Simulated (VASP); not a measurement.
# Ga3Sn (Fm-3m) in VASP: further runs, part 2 of 2

VASP 6.6.1. Earlier steps stand in the parts before.

### 3 Single point, LDA

This run uses another cell than the first one, of 19.16 Å³/atom.

File INCAR:

```
ALGO = Normal
EDIFF = 1E-6
ENCUT = 520
ISIF = 2
ISMEAR = 1
LASPH = True
LCHARG = False
LREAL = False
LWAVE = False
NBANDS = 34
NELM = 60
PREC = Accurate
SIGMA = 0.05
```

File KPOINTS:

```
k-points
0
Gamma
  6 6 6
```

File POSCAR:

```
Ga3Sn
1.0
    0.0000000000      3.3716056026      3.3716056026
    3.3716056026      0.0000000000      3.3716056026
    3.3716056026      3.3716056026      0.0000000000
Ga Sn
3 1
Direct
    0.2500000000      0.2500000000      0.2500000000
    0.7500000000      0.7500000000      0.7500000000
    0.5000000000      0.5000000000      0.5000000000
    0.0000000000      0.0000000000      0.0000000000
```

Potentials or basis: VASP PAW LDA potentials, release 64 (Ga_d, Sn_d).

The run is started by

```console
$ cat potpaw_LDA.64/Ga_d/POTCAR potpaw_LDA.64/Sn_d/POTCAR > POTCAR
$ mpirun -np 1 vasp_std > vasp.out
```

OUTCAR:

```text
EDIFF = 1E-6
   ENCUT = 520
   ISIF = 2
   ISMEAR = 1
   LASPH = True
   LREAL = False
   NELM = 60
   PREC = Accurate

 ion  position               nearest neighbor table
   1  0.250  0.250  0.250-   3 2.92   4 2.92   4 2.92   4 2.92   4 2.92   3 2.92   3 2.92   3 2.92

   2  0.750  0.750  0.750-   3 2.92   4 2.92   3 2.92   3 2.92   3 2.92   4 2.92   4 2.92   4 2.92

   3  0.500  0.500  0.500-   1 2.92   2 2.92   1 2.92   1 2.92   1 2.92   2 2.92   2 2.92   2 2.92

   4  0.000  0.000  0.000-   1 2.92   2 2.92   2 2.92   2 2.92   2 2.92   1 2.92   1 2.92   1 2.92

  LATTYP: Found a face centered cubic cell.
 ALAT       =     6.7432112052

  Lattice vectors:

 A1 = (   0.0000000000,   3.3716056026,   3.3716056026)
 A2 = (   3.3716056026,   0.0000000000,   3.3716056026)
 A3 = (   3.3716056026,   3.3716056026,   0.0000000000)

Analysis of symmetry for initial positions (statically):
=====================================================================
 Subroutine PRICEL returns:
 Original cell was already a primitive cell.

 Routine SETGRP: Setting up the symmetry group for a
 face centered cubic supercell.

 Subroutine GETGRP returns: Found 48 space group operations
 (whereof 48 operations were pure point group operations)
 out of a pool of 48 trial point group operations.

The static configuration has the point symmetry O_h .

Analysis of symmetry for dynamics (positions and initial velocities):
=====================================================================
 Subroutine PRICEL returns:
 Original cell was already a primitive cell.

 Routine SETGRP: Setting up the symmetry group for a
 face centered cubic supercell.

 Subroutine GETGRP returns: Found 48 space group operations
 (whereof 48 operations were pure point group operations)
 out of a pool of 48 trial point group operations.

The dynamic configuration has the point symmetry O_h .

 Subroutine INISYM returns: Found 48 space group operations
 (whereof 48 operations are pure point group operations),
 and found     1 'primitive' translations

----------------------------------------------------------------------------------------

                                     Primitive cell

  volume of cell :      76.6550

  direct lattice vectors                    reciprocal lattice vectors
     0.000000000  3.371605603  3.371605603    -0.148297298  0.148297298  0.148297298
     3.371605603  0.000000000  3.371605603     0.148297298 -0.148297298  0.148297298
     3.371605603  3.371605603  0.000000000     0.148297298  0.148297298 -0.148297298

  length of vectors
     4.768170370  4.768170370  4.768170370     0.256858454  0.256858454  0.256858454

  position of ions in fractional coordinates (direct lattice)
     0.250000000  0.250000000  0.250000000
     0.750000000  0.750000000  0.750000000
     0.500000000  0.500000000  0.500000000
     0.000000000  0.000000000  0.000000000

  ion indices of the primitive-cell ions
   primitive index   ion index
                 1           1
                 2           2
                 3           3
                 4           4

----------------------------------------------------------------------------------------

 KPOINTS: k-points

Automatic generation of k-mesh.
 Grid dimensions read from file:
 generate k-points for:    6    6    6

 Generating k-lattice:

  Cartesian coordinates                     Fractional coordinates (reciprocal lattice)
    -0.024716216  0.024716216  0.024716216     0.166666667  0.000000000  0.000000000
     0.024716216 -0.024716216  0.024716216     0.000000000  0.166666667  0.000000000
     0.024716216  0.024716216 -0.024716216     0.000000000  0.000000000  0.166666667

  Length of vectors
     0.042809742  0.042809742  0.042809742

  Shift w.r.t. Gamma in fractional coordinates (k-lattice)
     0.000000000  0.000000000  0.000000000

 Subroutine IBZKPT returns following result:
 ===========================================

 Found     16 irreducible k-points:

 Following reciprocal coordinates:
            Coordinates               Weight
  0.000000  0.000000  0.000000      1.000000
  0.166667  0.000000  0.000000      8.000000
  0.333333  0.000000  0.000000      8.000000
  0.500000  0.000000  0.000000      4.000000
  0.166667  0.166667  0.000000      6.000000
  0.333333  0.166667  0.000000     24.000000
[... 8 lines left out ...]
 -0.333333  0.333333  0.166667     24.000000
 -0.333333  0.500000  0.166667     12.000000
   k-points           NKPTS =     16   k-points in BZ     NKDIM =     16   number of bands    NBANDS=     34
   number of dos      NEDOS =    301   number of ions     NIONS =      4
   total plane-waves  NPLWV =  46656
   dimension x,y,z NGX =    36 NGY =   36 NGZ =   36
   dimension x,y,z NGXF=    72 NGYF=   72 NGZF=   72
   ions per type =               3   1
   NGX,Y,Z   is equivalent  to a cutoff of  12.55, 12.55, 12.55 a.u.
   NGXF,Y,Z  is equivalent  to a cutoff of  25.10, 25.10, 25.10 a.u.
 SYSTEM =  unknown system
   PREC   = accura    normal or accurate (medium, high low for compatibility)
   ISTART =      0    job   : 0-new  1-cont  2-samecut
   ICHARG =      2    charge: 1-file 2-atom 10-const
   ISPIN  =      1    spin polarized calculation?
   LNONCOLLINEAR =      F non collinear calculations
   LSORBIT =      F    spin-orbit coupling
   LASPH  =      T    aspherical Exc in radial PAW
   ENCUT  =  520.0 eV  38.22 Ry    6.18 a.u.   8.87  8.87  8.87*2*pi/ulx,y,z
   NELM   =     60;   NELMIN=  2; NELMDL= -5     # of ELM steps
   EDIFF  = 0.1E-05   stopping-criterion for ELM
   LREAL  =      F    real-space projection
   EDIFFG = 0.1E-04   stopping-criterion for IOM
   NSW    =      0    number of steps for IOM
   IBRION =     -1    ionic relax: 0-MD 1-quasi-New 2-CG
   NFREE  =      0    steps in history (QN), initial steepest desc. (CG)
   ISIF   =      2    stress and relaxation
   ISYM   =      2    0-nonsym 1-usesym 2-fastsym
   POTIM  = 0.5000    time-step for ionic-motion
   TEBEG  =    0.0;   TEEND  =   0.0 temperature during run
   PSTRESS=    0.0 pullay stress
   NELECT =      53.0000    total number of electrons
   NUPDOWN=      -1.0000    fix difference up-down
   EMIN   =  10.00;   EMAX   =-10.00  energy-range for DOS
   EFERMI =   0.00;   METHOD = LEGACY
   ISMEAR =     1;   SIGMA  =   0.05  broadening in eV -4-tet -1-fermi 0-gaus
   EFERMI_NEDOS =   21; number of points for ismear=-14 and -15
   IALGO  =     38    algorithm
   IMIX   =      4    mixing-type and parameters
     AMIX     =   0.40;   BMIX     =  1.00
     AMIX_MAG =   1.60;   BMIX_MAG =  1.00
  volume/ion in A,a.u.               =      19.16       129.32
  Fermi-wavevector in a.u.,A,eV,Ry     =   1.447616  2.735597 28.512259  2.095592
  Thomas-Fermi vector in A             =   2.565551
   LORBIT       =      0    0 simple, 1 ext, 2 COOP (PROOUT), +10 PAW based schemes
   GGA     = CA    functional components
   LHFCALC =     F    Hartree Fock is set to
   AEXX    =    0.0000 exact exchange contribution
   IVDW    =     0    specifies the selected vdW correction
   LEPSILON=     F    determine dielectric tensor
   LRPA    =     F    only Hartree local field effects (RPA)
 non-spin polarized calculation
 Methfessel and Paxton  Order N= 1 SIGMA  =   0.05
  energy-cutoff  :      520.00
  volume of cell :       76.65
 maximum number of plane-waves:      2085
   NGX = 17   NGY = 17   NGZ = 17

 number of electron      53.0000031 magnetization

 Free energy of the ion-electron system (eV)
  ---------------------------------------------------
  ext. energy  EPLUGINS =         0.00000000
  ---------------------------------------------------
  free energy    TOTEN  =       -15.01680358 eV

  energy without entropy =      -15.01719327  energy(sigma->0) =      -15.01693348

 E-fermi :   7.3299     XC(G=0): -11.5470

 val. band max:        7.3049164113   @ k =   0.1667   0.0000   0.0000
 cond. band min:       7.3989913485   @ k =   0.3333   0.1667   0.0000
 fundamental gap:      0.0940749371
 Fermi energy:         7.3298836234

 k-point     1 :       0.0000    0.0000    0.0000
  band No.  band energies     occupation
      1     -14.3553      2.00000
      2     -14.3553      2.00000
      3     -14.3553      2.00000
      4     -14.3266      2.00000
      5     -14.3266      2.00000
      6      -8.0464      2.00000
[... 581 lines left out ...]
     33      13.6823      0.00000
     34      13.8955      0.00000

------------------------ aborting loop because EDIFF is reached ----------------------------------------

  FORCE on cell =-STRESS in cart. coord.  units (eV):
  Direction    XX          YY          ZZ          XY          YZ          ZX
  --------------------------------------------------------------------------------------
  -------------------------------------------------------------------------------------
  Total        0.4627090      0.4627090      0.4627090      0.0000000      0.0000000      0.0000000
  in kB        9.6711527      9.6711527      9.6711527      0.0000000      0.0000000      0.0000000
  external PRESSURE =       9.6711527 kB  Pullay stress =       0.0000000 kB

 VOLUME and BASIS-vectors are now :
 -----------------------------------------------------------------------------
  energy-cutoff  :      520.00
  volume of cell :       76.65
      direct lattice vectors                 reciprocal lattice vectors
     0.000000000  3.371605603  3.371605603    -0.148297298  0.148297298  0.148297298
     3.371605603  0.000000000  3.371605603     0.148297298 -0.148297298  0.148297298
     3.371605603  3.371605603  0.000000000     0.148297298  0.148297298 -0.148297298

 POSITION                                       TOTAL-FORCE (eV/Angst)
 -----------------------------------------------------------------------------------
      1.68580      1.68580      1.68580         0.000000      0.000000      0.000000
      5.05741      5.05741      5.05741        -0.000000     -0.000000     -0.000000
      3.37161      3.37161      3.37161        -0.000000      0.000000      0.000000
      0.00000      0.00000      0.00000        -0.000000      0.000000      0.000000
 -----------------------------------------------------------------------------------
    total drift:                                0.000000      0.000000      0.000000

  FREE ENERGIE OF THE ION-ELECTRON SYSTEM (eV)
  ---------------------------------------------------
  free  energy   TOTEN  =       -15.0168035821 eV

  energy  without entropy=      -15.0171932684  energy(sigma->0) =      -15.01693348
```

OSZICAR:

```text
N       E                     dE             d eps       ncg     rms          rms(c)
DAV:   1     0.395758774287E+03    0.39576E+03   -0.25303E+04  1112   0.285E+03
DAV:   2     0.373351027578E+02   -0.35842E+03   -0.35184E+03  1112   0.551E+02
DAV:   3    -0.131333691137E+02   -0.50468E+02   -0.49925E+02  1188   0.171E+02
DAV:   4    -0.150856209529E+02   -0.19523E+01   -0.19388E+01  1262   0.363E+01
DAV:   5    -0.151545100821E+02   -0.68889E-01   -0.68852E-01  1628   0.661E+00    0.252E+00
DAV:   6    -0.150484303785E+02    0.10608E+00   -0.18134E-01  1366   0.556E+00    0.130E+00
DAV:   7    -0.150193591988E+02    0.29071E-01   -0.57173E-02  1494   0.246E+00    0.254E-01
DAV:   8    -0.150168397791E+02    0.25194E-02   -0.53359E-03  1166   0.141E+00    0.399E-02
DAV:   9    -0.150168025247E+02    0.37254E-04   -0.11566E-03  1318   0.502E-01    0.239E-02
DAV:  10    -0.150168019676E+02    0.55715E-06   -0.15968E-04  1290   0.197E-01    0.113E-02
DAV:  11    -0.150168032838E+02   -0.13162E-05   -0.21835E-05  1456   0.116E-01    0.243E-03
DAV:  12    -0.150168035821E+02   -0.29836E-06   -0.83237E-06  1240   0.377E-02
   1 F= -.15016804E+02 E0= -.15016933E+02  d E =0.389686E-03
```

It took 46 s on 1 thread of Intel Xeon Platinum 8375C at 2.90GHz (Ice Lake), shared host; peak memory 0.19 GiB.

Results:

* Free energy: -15.0168 eV
* Pressure: 1.0 GPa
* Band gap on the k mesh: zero (an odd number of electrons rules out a gap without spin polarisation)

Caveat: spin-orbit coupling is left out, which moves the levels of the heavy elements.

### 4 Single point, LDA

This run uses another cell than the first one, of 20.00 Å³/atom.

File INCAR:

```
SYSTEM = Ga3Sn
  ALGO = Normal
  EDIFF = 1E-7
  ENCUT = 520
  GGA = CA
  ISIF = 2
  ISMEAR = 1
  LASPH = .TRUE.
  LCHARG = .FALSE.
  LREAL = .FALSE.
  LWAVE = .FALSE.
  NBANDS = 34
  NELM = 100
  PREC = Accurate
  SIGMA = 0.05
```

File KPOINTS:

```
k-points
0
G
  6 6 6
  0 0 0
```

File POSCAR:

```
Ga3Sn
1.0
    0.0000000000      3.4197779053      3.4197779053
    3.4197779053      0.0000000000      3.4197779053
    3.4197779053      3.4197779053      0.0000000000
Ga Sn
3 1
Direct
    0.2500000000      0.2500000000      0.2500000000
    0.7500000000      0.7500000000      0.7500000000
    0.5000000000      0.5000000000      0.5000000000
    0.0000000000      0.0000000000      0.0000000000
```

The run is started by

```console
$ cat potpaw_LDA.64/Ga_d/POTCAR potpaw_LDA.64/Sn_d/POTCAR > POTCAR
$ mpirun -np 1 vasp_std > vasp.out
```

It took 52 s on 1 thread of Intel Xeon Platinum 8375C at 2.90GHz (Ice Lake), shared host; peak memory 0.19 GiB.

The run converged. Its results:

```
Free energy            : -15.0100 eV
Pressure               : -1.5 GPa
Band gap on the k mesh : zero (an odd number of electrons rules out a gap without spin polarisation)
```

Levels at points of the mesh, in eV from the Fermi level:
```
           k point  band 23  band 24  band 25  band 26  band 27  band 28  band 29  band 30
(0.00, 0.00, 0.00)    -3.20    -1.05    -1.05    -1.05    -0.57    -0.57    -0.57     0.27
(0.50, 0.00, 0.00)    -3.75    -3.32    -2.07    -2.07    -1.45    -1.45     2.76     3.18
(0.50, 0.50, 0.00)    -5.49    -5.11    -4.42    -4.42     4.17     4.17     4.37     4.37
```

Caveat: spin-orbit coupling is left out, which moves the levels of the heavy elements.

### 5 Single point, LDA

This run uses another cell than the first one, of 20.83 Å³/atom.

File INCAR:

```
SYSTEM = Ga3Sn
  PREC = Accurate
  ENCUT = 520
  EDIFF = 1E-7
  ISMEAR = 1
  SIGMA = 0.05
  LREAL = .FALSE.
  LASPH = .TRUE.
  NELM = 80
  ALGO = Normal
  ISIF = 2
  LWAVE = .FALSE.
  LCHARG = .FALSE.
  GGA = CA
  NBANDS = 34
```

File KPOINTS:

```
regular mesh
0
G
  6 6 6
  0 0 0
```

File POSCAR:

```
Ga3Sn
1.0
    0.0000000000      3.4666300000      3.4666300000
    3.4666300000      0.0000000000      3.4666300000
    3.4666300000      3.4666300000      0.0000000000
Ga Sn
3 1
Direct
    0.2500000000      0.2500000000      0.2500000000
    0.7500000000      0.7500000000      0.7500000000
    0.5000000000      0.5000000000      0.5000000000
    0.0000000000      0.0000000000      0.0000000000
```

The run is started by

```console
$ cat potpaw_LDA.64/Ga_d/POTCAR potpaw_LDA.64/Sn_d/POTCAR > POTCAR
$ mpirun -np 1 vasp_std > vasp.out
```

Run time: 66 s. Hardware: 1 thread of Intel Xeon Platinum 8375C at 2.90GHz (Ice Lake), shared host; peak memory 0.19 GiB.

It converged, with:

- Free energy: -14.9588 eV
- Pressure: -3.4 GPa
- Band gap on the k mesh: zero (an odd number of electrons rules out a gap without spin polarisation)

Levels at points of the mesh, in eV from the Fermi level:
```
           k point  band 23  band 24  band 25  band 26  band 27  band 28  band 29  band 30
(0.00, 0.00, 0.00)    -3.26    -0.96    -0.96    -0.96    -0.47    -0.47    -0.47    -0.02
(0.50, 0.00, 0.00)    -3.80    -3.35    -1.94    -1.94    -1.33    -1.33     2.60     3.03
(0.50, 0.50, 0.00)    -5.44    -5.06    -4.20    -4.20     4.06     4.06     4.15     4.27
```

Caveat: the cell stands under tension; spin-orbit coupling is left out, which moves the levels of the heavy elements.

### 6 Overview

| cell | gap on the mesh (eV) | pressure (GPa) |
| --- | --- | --- |
| a = 4.698 Å, angles 60.0°, 4 atoms | none | 4.7 |
| a = 4.768 Å, angles 60.0°, 4 atoms | none | 1.0 |
| a = 4.836 Å, angles 60.0°, 4 atoms | none | -1.5 |
| a = 4.903 Å, angles 60.0°, 4 atoms | none | -3.4 |

Alike in all rows: task single point; level LDA; potentials or basis VASP PAW LDA potentials, release 64 (Ga_d, Sn_d); no spin polarisation; k mesh 6 × 6 × 6; cutoff (eV) 520; smearing methfessel-paxton 0.05 eV.

Caveats: spin-orbit coupling is left out, which moves the levels of the heavy elements; the cell stands under pressure (at least some runs); the cell stands under tension (at least some runs).

Total energies depend on the potentials used, so only differences within one code and one set of settings carry meaning.
